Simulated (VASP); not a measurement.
# TaTc (Pm-3m) in VASP: further runs, part 2 of 2

VASP 6.6.1. Earlier steps stand in the parts before.

## Step 4: Single point, r2SCAN

INCAR

```
  PREC = Accurate
  ENCUT = 460
  EDIFF = 1E-6
  ISMEAR = 1
  SIGMA = 0.15
  LREAL = F
  LASPH = T
  NELM = 100
  ALGO = Normal
  ISIF = 2
  LWAVE = F
  LCHARG = F
  METAGGA = R2SCAN
  LMIXTAU = T
  NBANDS = 19
  ADDGRID = F
```

KPOINTS

```
Automatic mesh
0
Gamma
  5 5 5
```

POSCAR

```
TaTc
1.0
    3.1720000000      0.0000000000      0.0000000000
    0.0000000000      3.1720000000      0.0000000000
    0.0000000000      0.0000000000      3.1720000000
Ta Tc
1 1
Direct
    0.0000000000      0.0000000000      0.0000000000
    0.5000000000      0.5000000000      0.5000000000
```

Potentials or basis: VASP PAW PBE potentials, release 64 (Ta_pv, Tc_pv).

Launch:

```bash
$ cat potpaw_PBE.64/Ta_pv/POTCAR potpaw_PBE.64/Tc_pv/POTCAR > POTCAR
$ mpirun -np 1 vasp_std > vasp.out
```

OUTCAR:

```text
PREC = Accurate
   ENCUT = 460
   EDIFF = 1E-6
   ISMEAR = 1
   LREAL = F
   LASPH = T
   NELM = 100
   ISIF = 2
   METAGGA = R2SCAN

 Found     10 irreducible k-points:

 Following reciprocal coordinates:
            Coordinates               Weight
  0.000000  0.000000  0.000000      1.000000
  0.200000  0.000000  0.000000      6.000000
  0.400000  0.000000  0.000000      6.000000
  0.200000  0.200000  0.000000     12.000000
  0.400000  0.200000  0.000000     24.000000
  0.400000  0.400000  0.000000     12.000000
   k-points           NKPTS =     10   k-points in BZ     NKDIM =     10   number of bands    NBANDS=     19
   number of dos      NEDOS =    301   number of ions     NIONS =      2
   total plane-waves  NPLWV =  13824
   dimension x,y,z NGX =    24 NGY =   24 NGZ =   24
   dimension x,y,z NGXF=    48 NGYF=   48 NGZF=   48
   ions per type =               1   1
   NGX,Y,Z   is equivalent  to a cutoff of  12.58, 12.58, 12.58 a.u.
   NGXF,Y,Z  is equivalent  to a cutoff of  25.16, 25.16, 25.16 a.u.
 SYSTEM =  unknown system
   PREC   = accura    normal or accurate (medium, high low for compatibility)
[... 53 lines left out ...]
  ---------------------------------------------------
  free energy    TOTEN  =       -75.66611944 eV

  energy without entropy =      -75.66202884  energy(sigma->0) =      -75.66475590

 E-fermi :   9.1293     XC(G=0): -14.4591

 val. band max:        9.1255222068   @ k =   0.4000   0.4000   0.0000
 cond. band min:       9.7135630688   @ k =   0.4000   0.2000   0.0000
 fundamental gap:      0.5880408620
 Fermi energy:         9.1293112110

 k-point     1 :       0.0000    0.0000    0.0000
  band No.  band energies     occupation
      1     -30.7681      2.00000
      2     -30.7681      2.00000
      3     -30.7681      2.00000
      4     -26.3964      2.00000
      5     -26.3964      2.00000
      6     -26.3964      2.00000
[... 109 lines left out ...]
      6     -26.4016      2.00000
[... 11 lines left out ...]
     18      14.9283      0.00000
     19      19.9478      0.00000

 [... further k-points ...]

------------------------ aborting loop because EDIFF is reached ----------------------------------------

  FORCE on cell =-STRESS in cart. coord.  units (eV):
  Direction    XX          YY          ZZ          XY          YZ          ZX
  --------------------------------------------------------------------------------------
  -------------------------------------------------------------------------------------
  Total        0.1148674      0.1148674      0.1148674      0.0000000      0.0000000     -0.0000000
  in kB        5.7664406      5.7664406      5.7664406      0.0000000      0.0000000     -0.0000000
  external PRESSURE =       5.7664406 kB  Pullay stress =       0.0000000 kB

 VOLUME and BASIS-vectors are now :
 -----------------------------------------------------------------------------
  energy-cutoff  :      460.00
  volume of cell :       31.92
      direct lattice vectors                 reciprocal lattice vectors
     3.172000000  0.000000000  0.000000000     0.315258512  0.000000000  0.000000000
     0.000000000  3.172000000  0.000000000     0.000000000  0.315258512  0.000000000
     0.000000000  0.000000000  3.172000000     0.000000000  0.000000000  0.315258512

 POSITION                                       TOTAL-FORCE (eV/Angst)
 -----------------------------------------------------------------------------------
      0.00000      0.00000      0.00000         0.000000      0.000000      0.000000
      1.58600      1.58600      1.58600         0.000000      0.000000      0.000000
 -----------------------------------------------------------------------------------
    total drift:                                0.000000      0.000000     -0.000000

  FREE ENERGIE OF THE ION-ELECTRON SYSTEM (eV)
  ---------------------------------------------------
  free  energy   TOTEN  =       -75.6661194359 eV

  energy  without entropy=      -75.6620288398  energy(sigma->0) =      -75.66475590
```

OSZICAR:

```text
N       E                     dE             d eps       ncg     rms          rms(c)
DAV:   1     0.165279413421E+03    0.16528E+03   -0.13486E+04   380   0.123E+03
DAV:   2    -0.794265378267E+02   -0.24471E+03   -0.24016E+03   428   0.368E+02
DAV:   3    -0.851062380466E+02   -0.56797E+01   -0.56300E+01   438   0.621E+01
DAV:   4    -0.851460235010E+02   -0.39785E-01   -0.39771E-01   441   0.554E+00
DAV:   5    -0.851464544002E+02   -0.43090E-03   -0.43089E-03   435   0.535E-01    0.256E+01
DAV:   6    -0.758262534080E+02    0.93202E+01   -0.71751E+00   386   0.265E+01    0.741E+00
DAV:   7    -0.757540229274E+02    0.72230E-01   -0.45750E+00   412   0.115E+01    0.580E+00
DAV:   8    -0.756238692789E+02    0.13015E+00   -0.12363E+00   398   0.662E+00    0.179E+00
DAV:   9    -0.756630879993E+02   -0.39219E-01   -0.26421E-01   428   0.464E+00    0.125E+00
DAV:  10    -0.756206052439E+02    0.42483E-01   -0.20877E-01   413   0.337E+00    0.360E-01
DAV:  11    -0.756615249638E+02   -0.40920E-01   -0.55773E-02   416   0.158E+00    0.125E-01
DAV:  12    -0.756659175534E+02   -0.43926E-02   -0.25143E-03   407   0.358E-01    0.714E-02
DAV:  13    -0.756659497278E+02   -0.32174E-04   -0.41234E-04   419   0.184E-01    0.588E-02
DAV:  14    -0.756661146699E+02   -0.16494E-03   -0.19666E-04   404   0.106E-01    0.132E-02
DAV:  15    -0.756661158599E+02   -0.11900E-05   -0.46048E-06   447   0.177E-02    0.419E-03
DAV:  16    -0.756661189202E+02   -0.30603E-05   -0.20593E-06   353   0.136E-02    0.252E-03
DAV:  17    -0.756661194359E+02   -0.51571E-06   -0.96536E-07   235   0.700E-03
   1 F= -.75666119E+02 E0= -.75664756E+02  d E =-.409060E-02
```

The run converged, but some of its settings lie outside the range that counts as converged, so its numbers aren't taken as properties of the crystal.

Results:

| Item | Value |
| --- | --- |
| Free energy | -75.6661 eV |
| Pressure | 0.6 GPa |
| Band gap on the k mesh | none (metal or under the smearing width) |

Caveat: the k mesh is coarse (spacing up to 0.40 Å⁻¹), so the values aren't converged; the PAW data sets were made with another functional, which shifts forces and pressure a little.

## Step 5: Single point, r2SCAN

Changes to INCAR since step 4:

```diff
@@ -4,3 +4,3 @@
   ISMEAR = 1
-  SIGMA = 0.15
+  SIGMA = 0.4
   LREAL = F
```

KPOINTS is that of step 4.

POSCAR is that of step 4.

Potentials or basis: VASP PAW PBE potentials, release 64 (Ta_pv, Tc_pv).

Launch:

```bash
$ cat potpaw_PBE.64/Ta_pv/POTCAR potpaw_PBE.64/Tc_pv/POTCAR > POTCAR
$ mpirun -np 1 vasp_std > vasp.out
```

OUTCAR:

```text
PREC = Accurate
   ENCUT = 460
   EDIFF = 1E-6
   ISMEAR = 1
   LREAL = F
   LASPH = T
   NELM = 100
   ISIF = 2
   METAGGA = R2SCAN

 Found     10 irreducible k-points:

 Following reciprocal coordinates:
            Coordinates               Weight
  0.000000  0.000000  0.000000      1.000000
  0.200000  0.000000  0.000000      6.000000
  0.400000  0.000000  0.000000      6.000000
  0.200000  0.200000  0.000000     12.000000
[... 208 lines left out ...]

 [... further k-points ...]

------------------------ aborting loop because EDIFF is reached ----------------------------------------

  FORCE on cell =-STRESS in cart. coord.  units (eV):
  Direction    XX          YY          ZZ          XY          YZ          ZX
  --------------------------------------------------------------------------------------
  -------------------------------------------------------------------------------------
  Total        0.1563997      0.1563997      0.1563997      0.0000000      0.0000000      0.0000000
  in kB        7.8513973      7.8513973      7.8513973      0.0000000      0.0000000      0.0000000
  external PRESSURE =       7.8513973 kB  Pullay stress =       0.0000000 kB

 VOLUME and BASIS-vectors are now :
 -----------------------------------------------------------------------------
  energy-cutoff  :      460.00
  volume of cell :       31.92
      direct lattice vectors                 reciprocal lattice vectors
     3.172000000  0.000000000  0.000000000     0.315258512  0.000000000  0.000000000
     0.000000000  3.172000000  0.000000000     0.000000000  0.315258512  0.000000000
     0.000000000  0.000000000  3.172000000     0.000000000  0.000000000  0.315258512

 POSITION                                       TOTAL-FORCE (eV/Angst)
 -----------------------------------------------------------------------------------
      0.00000      0.00000      0.00000         0.000000      0.000000      0.000000
      1.58600      1.58600      1.58600         0.000000      0.000000      0.000000
 -----------------------------------------------------------------------------------
    total drift:                                0.000000      0.000000     -0.000000

  FREE ENERGIE OF THE ION-ELECTRON SYSTEM (eV)
  ---------------------------------------------------
  free  energy   TOTEN  =       -75.6691686860 eV

  energy  without entropy=      -75.6747862266  energy(sigma->0) =      -75.67104120
```

OSZICAR:

```text
N       E                     dE             d eps       ncg     rms          rms(c)
DAV:   1     0.165266332774E+03    0.16527E+03   -0.13486E+04   380   0.123E+03
DAV:   2    -0.794272093161E+02   -0.24469E+03   -0.24023E+03   428   0.368E+02
DAV:   3    -0.851032189602E+02   -0.56760E+01   -0.56319E+01   438   0.621E+01
DAV:   4    -0.851429938578E+02   -0.39775E-01   -0.39760E-01   441   0.554E+00
DAV:   5    -0.851434243092E+02   -0.43045E-03   -0.43045E-03   435   0.535E-01    0.256E+01
DAV:   6    -0.758203233152E+02    0.93231E+01   -0.70784E+00   386   0.264E+01    0.739E+00
DAV:   7    -0.757416129402E+02    0.78710E-01   -0.44310E+00   412   0.113E+01    0.568E+00
DAV:   8    -0.756280386713E+02    0.11357E+00   -0.12225E+00   398   0.657E+00    0.178E+00
DAV:   9    -0.756665236058E+02   -0.38485E-01   -0.26836E-01   428   0.468E+00    0.128E+00
DAV:  10    -0.756363807706E+02    0.30143E-01   -0.18265E-01   413   0.316E+00    0.351E-01
DAV:  11    -0.756641668690E+02   -0.27786E-01   -0.45475E-02   416   0.143E+00    0.151E-01
DAV:  12    -0.756691229344E+02   -0.49561E-02   -0.50605E-03   401   0.499E-01    0.766E-02
DAV:  13    -0.756690353295E+02    0.87605E-04   -0.70338E-04   419   0.200E-01    0.441E-02
DAV:  14    -0.756691650542E+02   -0.12972E-03   -0.18301E-04   404   0.946E-02    0.624E-03
DAV:  15    -0.756691666476E+02   -0.15935E-05   -0.31480E-06   447   0.149E-02    0.308E-03
DAV:  16    -0.756691680762E+02   -0.14285E-05   -0.12832E-06   297   0.117E-02    0.184E-03
DAV:  17    -0.756691686860E+02   -0.60979E-06   -0.71230E-07   235   0.590E-03
   1 F= -.75669169E+02 E0= -.75671041E+02  d E =0.561754E-02
```

stdout:

```text
POSCAR found type information on POSCAR TaTc
 POSCAR found :  2 types and       2 ions
 scaLAPACK will be used
 -----------------------------------------------------------------------------
|                                                                             |
|                                                                             |
|     You enforced a specific xc type in the INCAR file but a different       |
|     I HOPE YOU KNOW WHAT YOU ARE DOING!                                     |
|                                                                             |
 -----------------------------------------------------------------------------

 LDA part: xc-table for (None), standard interpolation
 POSCAR, INCAR and KPOINTS ok, starting setup
 FFT: planning ... GRIDC
 FFT: planning ... GRID_SOFT
 FFT: planning ... GRID
 WAVECAR not read
 entering main loop
```

The run converged, but some of its settings lie outside the range that counts as converged, so its numbers aren't taken as properties of the crystal.

Results:

```yaml
Free_energy: -75.6692 eV
Pressure: 0.8 GPa
Band_gap_on_the_k_mesh: none (metal or under the smearing width)
```

Caveat: the k mesh is coarse (spacing up to 0.40 Å⁻¹), so the values aren't converged; the PAW data sets were made with another functional, which shifts forces and pressure a little.
